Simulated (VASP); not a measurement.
# Li3Zn in VASP: a series of runs, part 2 of 2

VASP 6.6.1.

**5. Single point, PBEsol**

The input, INCAR:

```
PREC = Accurate
ENCUT = 520
EDIFF = 1E-6
ISMEAR = -1
SIGMA = 0.1
LREAL = False
LASPH = True
NELM = 100
ALGO = Normal
ISIF = 2
LWAVE = False
LCHARG = True
GGA = PS
LELF = True
LVHAR = True
NBANDS = 18
```

The input, KPOINTS:

```
regular mesh
0
Gamma
  6 6 6
```

The input, POSCAR:

```
Li3Zn
1.0
    0.0000000000      3.1718611500      3.1718611500
    3.1718611500      0.0000000000      3.1718611500
    3.1718611500      3.1718611500      0.0000000000
Li Zn
3 1
Direct
    0.2460590961      0.2539409039      0.2539409039
    0.7500000000      0.7500000000      0.7500000000
    0.5000000000      0.5000000000      0.5000000000
    0.0000000000      0.0000000000      0.0000000000
```

Potentials or basis: VASP PAW PBE potentials, release 64 (Li_sv, Zn).

The run is started by

```bash
> cat potpaw_PBE.64/Li_sv/POTCAR potpaw_PBE.64/Zn/POTCAR > POTCAR
> mpirun -np 1 vasp_std > vasp.out
```

OUTCAR:

```text
PREC = Accurate
   ENCUT = 520
   EDIFF = 1E-6
   ISMEAR = -1
   LREAL = False
   LASPH = True
   NELM = 100
   ISIF = 2
   GGA = PS

 ion  position               nearest neighbor table
   1  0.246  0.254  0.254-   4 2.73   4 2.73   4 2.76   4 2.76
   2  0.750  0.750  0.750-   4 2.75   4 2.75   4 2.75   4 2.75
   3  0.500  0.500  0.500-
   4  0.000  0.000  0.000-   1 2.73   1 2.73   2 2.75   2 2.75   2 2.75   2 2.75   1 2.76   1 2.76

  LATTYP: Found a face centered cubic cell.
 ALAT       =     6.3437223000

  Lattice vectors:

 A1 = (   0.0000000000,   3.1718611500,   3.1718611500)
 A2 = (   3.1718611500,   0.0000000000,   3.1718611500)
 A3 = (   3.1718611500,   3.1718611500,   0.0000000000)

Analysis of symmetry for initial positions (statically):
=====================================================================
 Subroutine PRICEL returns:
 Original cell was already a primitive cell.

 Routine SETGRP: Setting up the symmetry group for a
 face centered cubic supercell.

 Subroutine GETGRP returns: Found  4 space group operations
 (whereof  4 operations were pure point group operations)
 out of a pool of 48 trial point group operations.

The static configuration has the point symmetry C_2v.

Analysis of symmetry for dynamics (positions and initial velocities):
=====================================================================
 Subroutine PRICEL returns:
 Original cell was already a primitive cell.

 Routine SETGRP: Setting up the symmetry group for a
 face centered cubic supercell.

 Subroutine GETGRP returns: Found  4 space group operations
 (whereof  4 operations were pure point group operations)
 out of a pool of 48 trial point group operations.

The dynamic configuration has the point symmetry C_2v.

 Subroutine INISYM returns: Found  4 space group operations
 (whereof  4 operations are pure point group operations),
 and found     1 'primitive' translations

----------------------------------------------------------------------------------------

                                     Primitive cell

  volume of cell :      63.8223

  direct lattice vectors                    reciprocal lattice vectors
     0.000000000  3.171861150  3.171861150    -0.157636156  0.157636156  0.157636156
     3.171861150  0.000000000  3.171861150     0.157636156 -0.157636156  0.157636156
     3.171861150  3.171861150  0.000000000     0.157636156  0.157636156 -0.157636156

  length of vectors
     4.485689056  4.485689056  4.485689056     0.273033832  0.273033832  0.273033832

  position of ions in fractional coordinates (direct lattice)
     0.246059096  0.253940904  0.253940904
     0.750000000  0.750000000  0.750000000
     0.500000000  0.500000000  0.500000000
     0.000000000  0.000000000  0.000000000

  ion indices of the primitive-cell ions
   primitive index   ion index
                 1           1
                 2           2
                 3           3
                 4           4

----------------------------------------------------------------------------------------

 KPOINTS: regular mesh

Automatic generation of k-mesh.
 Grid dimensions read from file:
 generate k-points for:    6    6    6

 Generating k-lattice:

  Cartesian coordinates                     Fractional coordinates (reciprocal lattice)
    -0.026272693  0.026272693  0.026272693     0.166666667  0.000000000  0.000000000
     0.026272693 -0.026272693  0.026272693     0.000000000  0.166666667  0.000000000
     0.026272693  0.026272693 -0.026272693     0.000000000  0.000000000  0.166666667

  Length of vectors
     0.045505639  0.045505639  0.045505639

  Shift w.r.t. Gamma in fractional coordinates (k-lattice)
     0.000000000  0.000000000  0.000000000

 Subroutine IBZKPT returns following result:
 ===========================================

 Found     46 irreducible k-points:

 Following reciprocal coordinates:
            Coordinates               Weight
  0.000000  0.000000  0.000000      1.000000
  0.166667  0.000000  0.000000      4.000000
  0.000000  0.166667  0.000000      4.000000
  0.333333  0.000000  0.000000      4.000000
  0.000000  0.333333  0.000000      4.000000
  0.500000  0.000000  0.000000      2.000000
[... 16 lines left out ...]
  0.000000 -0.166667  0.166667      2.000000
 -0.333333 -0.166667 -0.166667      2.000000
 [... further k-points ...]
   k-points           NKPTS =     46   k-points in BZ     NKDIM =     46   number of bands    NBANDS=     18
   number of dos      NEDOS =    301   number of ions     NIONS =      4
   total plane-waves  NPLWV =  46656
   dimension x,y,z NGX =    36 NGY =   36 NGZ =   36
   dimension x,y,z NGXF=    72 NGYF=   72 NGZF=   72
   ions per type =               3   1
   NGX,Y,Z   is equivalent  to a cutoff of  13.34, 13.34, 13.34 a.u.
   NGXF,Y,Z  is equivalent  to a cutoff of  26.68, 26.68, 26.68 a.u.
 SYSTEM =  unknown system
   PREC   = accura    normal or accurate (medium, high low for compatibility)
   ISTART =      0    job   : 0-new  1-cont  2-samecut
   ICHARG =      2    charge: 1-file 2-atom 10-const
   ISPIN  =      1    spin polarized calculation?
   LNONCOLLINEAR =      F non collinear calculations
   LSORBIT =      F    spin-orbit coupling
   LASPH  =      T    aspherical Exc in radial PAW
   ENCUT  =  520.0 eV  38.22 Ry    6.18 a.u.   8.34  8.34  8.34*2*pi/ulx,y,z
   NELM   =    100;   NELMIN=  2; NELMDL= -5     # of ELM steps
   EDIFF  = 0.1E-05   stopping-criterion for ELM
   LREAL  =      F    real-space projection
   EDIFFG = 0.1E-04   stopping-criterion for IOM
   NSW    =      0    number of steps for IOM
   IBRION =     -1    ionic relax: 0-MD 1-quasi-New 2-CG
   NFREE  =      0    steps in history (QN), initial steepest desc. (CG)
   ISIF   =      2    stress and relaxation
   ISYM   =      2    0-nonsym 1-usesym 2-fastsym
   POTIM  = 0.5000    time-step for ionic-motion
   TEBEG  =    0.0;   TEEND  =   0.0 temperature during run
   PSTRESS=    0.0 pullay stress
   NELECT =      21.0000    total number of electrons
   NUPDOWN=      -1.0000    fix difference up-down
   EMIN   =  10.00;   EMAX   =-10.00  energy-range for DOS
   EFERMI =   0.00;   METHOD = LEGACY
   ISMEAR =    -1;   SIGMA  =   0.10  broadening in eV -4-tet -1-fermi 0-gaus
   EFERMI_NEDOS =   21; number of points for ismear=-14 and -15
   IALGO  =     38    algorithm
   IMIX   =      4    mixing-type and parameters
     AMIX     =   0.40;   BMIX     =  1.00
     AMIX_MAG =   1.60;   BMIX_MAG =  1.00
  volume/ion in A,a.u.               =      15.96       107.67
  Fermi-wavevector in a.u.,A,eV,Ry     =   1.130205  2.135777 17.379573  1.277363
  Thomas-Fermi vector in A             =   2.266900
   LORBIT       =      0    0 simple, 1 ext, 2 COOP (PROOUT), +10 PAW based schemes
   GGA     = PS    functional components
   LHFCALC =     F    Hartree Fock is set to
   AEXX    =    0.0000 exact exchange contribution
   IVDW    =     0    specifies the selected vdW correction
   LEPSILON=     F    determine dielectric tensor
   LRPA    =     F    only Hartree local field effects (RPA)
 non-spin polarized calculation
  energy-cutoff  :      520.00
  volume of cell :       63.82
 maximum number of plane-waves:      1759
 NGX is ok and might be reduce to    36
   NGX = 17   NGY = 17   NGZ = 17

 number of electron      20.9999981 magnetization

 Free energy of the ion-electron system (eV)
  ---------------------------------------------------
  ext. energy  EPLUGINS =         0.00000000
  ---------------------------------------------------
  free energy    TOTEN  =        -7.82779155 eV

  energy without entropy =       -7.77288692  energy(sigma->0) =       -7.80033924

 E-fermi :   1.4139     XC(G=0):  -8.6158

 val. band max:        1.3101646501   @ k =   0.0000   0.3333   0.3333
 cond. band min:       1.4356571447   @ k =   0.3333   0.1667  -0.3333
 fundamental gap:      0.1254924946
 Fermi energy:         1.4138842307

 k-point     1 :       0.0000    0.0000    0.0000
  band No.  band energies     occupation
      1     -44.1890      2.00000
      2     -43.8334      2.00000
      3     -43.8224      2.00000
      4      -5.5335      2.00000
      5      -5.5323      2.00000
      6      -5.5309      2.00000
[... 10 lines left out ...]
     17       7.6167      0.00000
     18       7.6272      0.00000
[... 463 lines left out ...]
 k-point    24 :      -0.3333   -0.1667   -0.1667
  band No.  band energies     occupation
      1     -44.1877      2.00000
      2     -43.8322      2.00000
      3     -43.8243      2.00000
      4      -5.5207      2.00000
      5      -5.5202      2.00000
      6      -5.5158      2.00000
[... 10 lines left out ...]
     17       8.3653      0.00000
     18       8.9257      0.00000

 [... further k-points ...]
[... 5 lines left out ...]
  --------------------------------------------------------------------------------------
  -------------------------------------------------------------------------------------
  Total       -0.0467079     -0.0457327     -0.0457327      0.0000000      0.0026233      0.0000000
  in kB       -1.1725432     -1.1480604     -1.1480604      0.0000000      0.0658541      0.0000000
  external PRESSURE =      -1.1562214 kB  Pullay stress =       0.0000000 kB

 VOLUME and BASIS-vectors are now :
 -----------------------------------------------------------------------------
  energy-cutoff  :      520.00
  volume of cell :       63.82
      direct lattice vectors                 reciprocal lattice vectors
     0.000000000  3.171861150  3.171861150    -0.157636156  0.157636156  0.157636156
     3.171861150  0.000000000  3.171861150     0.157636156 -0.157636156  0.157636156
     3.171861150  3.171861150  0.000000000     0.157636156  0.157636156 -0.157636156

 POSITION                                       TOTAL-FORCE (eV/Angst)
 -----------------------------------------------------------------------------------
      1.61093      1.58593      1.58593        -0.062840     -0.000000     -0.000000
      4.75779      4.75779      4.75779         0.010622     -0.000000     -0.000000
      3.17186      3.17186      3.17186         0.026535      0.000000      0.000000
      0.00000      0.00000      0.00000         0.025683     -0.000000     -0.000000
 -----------------------------------------------------------------------------------
    total drift:                                0.000155      0.000002      0.000002

  FREE ENERGIE OF THE ION-ELECTRON SYSTEM (eV)
  ---------------------------------------------------
  free  energy   TOTEN  =        -7.8277915528 eV

  energy  without entropy=       -7.7728869195  energy(sigma->0) =       -7.80033924
```

OSZICAR:

```text
N       E                     dE             d eps       ncg     rms          rms(c)
DAV:   1     0.985867026636E+02    0.98587E+02   -0.99047E+03  1656   0.131E+03
DAV:   2     0.552506708110E+01   -0.93062E+02   -0.90448E+02  1694   0.285E+02
DAV:   3    -0.766573434865E+01   -0.13191E+02   -0.13082E+02  3148   0.635E+01
DAV:   4    -0.814839708256E+01   -0.48266E+00   -0.48137E+00  1948   0.159E+01
DAV:   5    -0.817139598307E+01   -0.22999E-01   -0.22992E-01  2642   0.257E+00    0.301E+00
DAV:   6    -0.786363819404E+01    0.30776E+00   -0.18013E+00  1830   0.194E+01    0.163E+00
DAV:   7    -0.783575707808E+01    0.27881E-01   -0.13254E-01  2100   0.438E+00    0.486E-01
DAV:   8    -0.782819485073E+01    0.75622E-02   -0.11315E-02  2046   0.900E-01    0.121E-01
DAV:   9    -0.782780579817E+01    0.38905E-03   -0.13944E-03  2662   0.333E-01    0.370E-02
DAV:  10    -0.782779095826E+01    0.14840E-04   -0.10069E-04  1976   0.617E-02    0.739E-03
DAV:  11    -0.782779155280E+01   -0.59454E-06   -0.73974E-06  2330   0.248E-02
   1 F= -.78277916E+01 E0= -.78003392E+01  d E =-.549046E-01
```

Run time: 47 s. Hardware: 1 thread of Intel Xeon Platinum 8259CL at 2.50GHz (Skylake/Cascade Lake), shared host; peak memory 0.22 GiB.

Results:

```yaml
Free_energy: -7.8278 eV
Largest_force: 0.063 eV/Å
Band_gap_on_the_k_mesh: zero (an odd number of electrons rules out a gap without spin polarisation)
```

Forces on the atoms (eV/Å):
```
Li  -0.063  0.000  0.000
Li   0.011  0.000  0.000
Li   0.027  0.000  0.000
Zn   0.026  0.000  0.000
```

Caveat: the cutoff is under 1.25 times the usual one of these potentials, so pressure, stress and relaxed cells hold a basis-set (Pulay) error; the PAW data sets were made with another functional, which shifts forces and pressure a little.

**6. Single point, PBEsol**

The input, INCAR:

```
ALGO     = Normal         # electronic algorithm
EDIFF    = 1E-7           # SCF threshold, eV
ENCUT    = 520            # plane-wave cutoff, eV
GGA      = PS             # functional
ISIF     = 2              # what is computed and relaxed
ISMEAR   = -1             # smearing method
LASPH    = T              # aspherical terms in the spheres
LCHARG   = T              # write CHGCAR
LELF     = T              # ELF
LREAL    = F              # projectors in reciprocal space
LVHAR    = T            
LWAVE    = F              # write WAVECAR
NBANDS   = 18             # bands
NELM     = 100            # most SCF steps
PREC     = Accurate       # precision mode
SIGMA    = 0.1            # smearing width, eV
```

The input, KPOINTS:

```
k-points
0
Gamma
  6 6 6
```

Edit POSCAR of step 5 so:

```diff
@@ -8,3 +8,3 @@
 Direct
-    0.2460590961      0.2539409039      0.2539409039
+    0.2421181922      0.2578818078      0.2578818078
     0.7500000000      0.7500000000      0.7500000000
```

Potentials or basis: VASP PAW PBE potentials, release 64 (Li_sv, Zn).

The run is started by

```bash
> cat potpaw_PBE.64/Li_sv/POTCAR potpaw_PBE.64/Zn/POTCAR > POTCAR
> mpirun -np 1 vasp_std > vasp.out
```

Run time: 60 s. Hardware: 1 thread of Intel Xeon Platinum 8259CL at 2.50GHz (Skylake/Cascade Lake), shared host; peak memory 0.22 GiB.

It converged, with:

- Free energy: -7.8254 eV
- Largest force: 0.126 eV/Å
- Band gap on the k mesh: zero (an odd number of electrons rules out a gap without spin polarisation)

Forces in eV/Å, atoms in the order of the input:
```
Li  -0.126  0.000  0.000
Li   0.021  0.000  0.000
Li   0.053  0.000  0.000
Zn   0.051  0.000  0.000
```

Levels at points of the mesh, in eV from the Fermi level:
| k point | band 8 | band 9 | band 10 | band 11 | band 12 | band 13 |
| --- | --- | --- | --- | --- | --- | --- |
| (0.00, 0.00, 0.00) | -6.89 | -5.78 | 3.18 | 3.20 | 3.21 | 4.11 |
| (0.50, 0.00, 0.00) | -6.88 | -4.33 | -2.31 | 2.18 | 2.27 | 3.10 |
| (0.00, 0.50, 0.00) | -6.88 | -4.34 | -2.30 | 2.17 | 2.26 | 3.11 |
| (0.50, 0.50, 0.00) | -6.87 | -3.70 | -1.65 | -0.27 | -0.27 | 2.38 |
| (0.00, 0.50, 0.50) | -6.87 | -3.70 | -1.65 | -0.28 | -0.27 | 2.38 |

Caveat: the cutoff is under 1.25 times the usual one of these potentials, so pressure, stress and relaxed cells hold a basis-set (Pulay) error; the PAW data sets were made with another functional, which shifts forces and pressure a little.

**7. The runs side by side**

```csv
cell,gap on the mesh (eV),largest force (eV/Å)
"as given, atomic positions A",none,-
"as given, atomic positions B",none,0.13
"as given, atomic positions C",none,0.06
"as given, atomic positions D",none,0.06
"as given, atomic positions E",none,0.13
```

Alike in all rows: task single point; level PBEsol; potentials or basis VASP PAW PBE potentials, release 64 (Li_sv, Zn); no spin polarisation; k mesh 6 × 6 × 6; cutoff (eV) 520; smearing fermi-dirac 0.1 eV.

Caveats: the cutoff is under 1.25 times the usual one of these potentials, so pressure, stress and relaxed cells hold a basis-set (Pulay) error; the PAW data sets were made with another functional, which shifts forces and pressure a little.

Absolute energies hang on the potentials; compare differences alone.
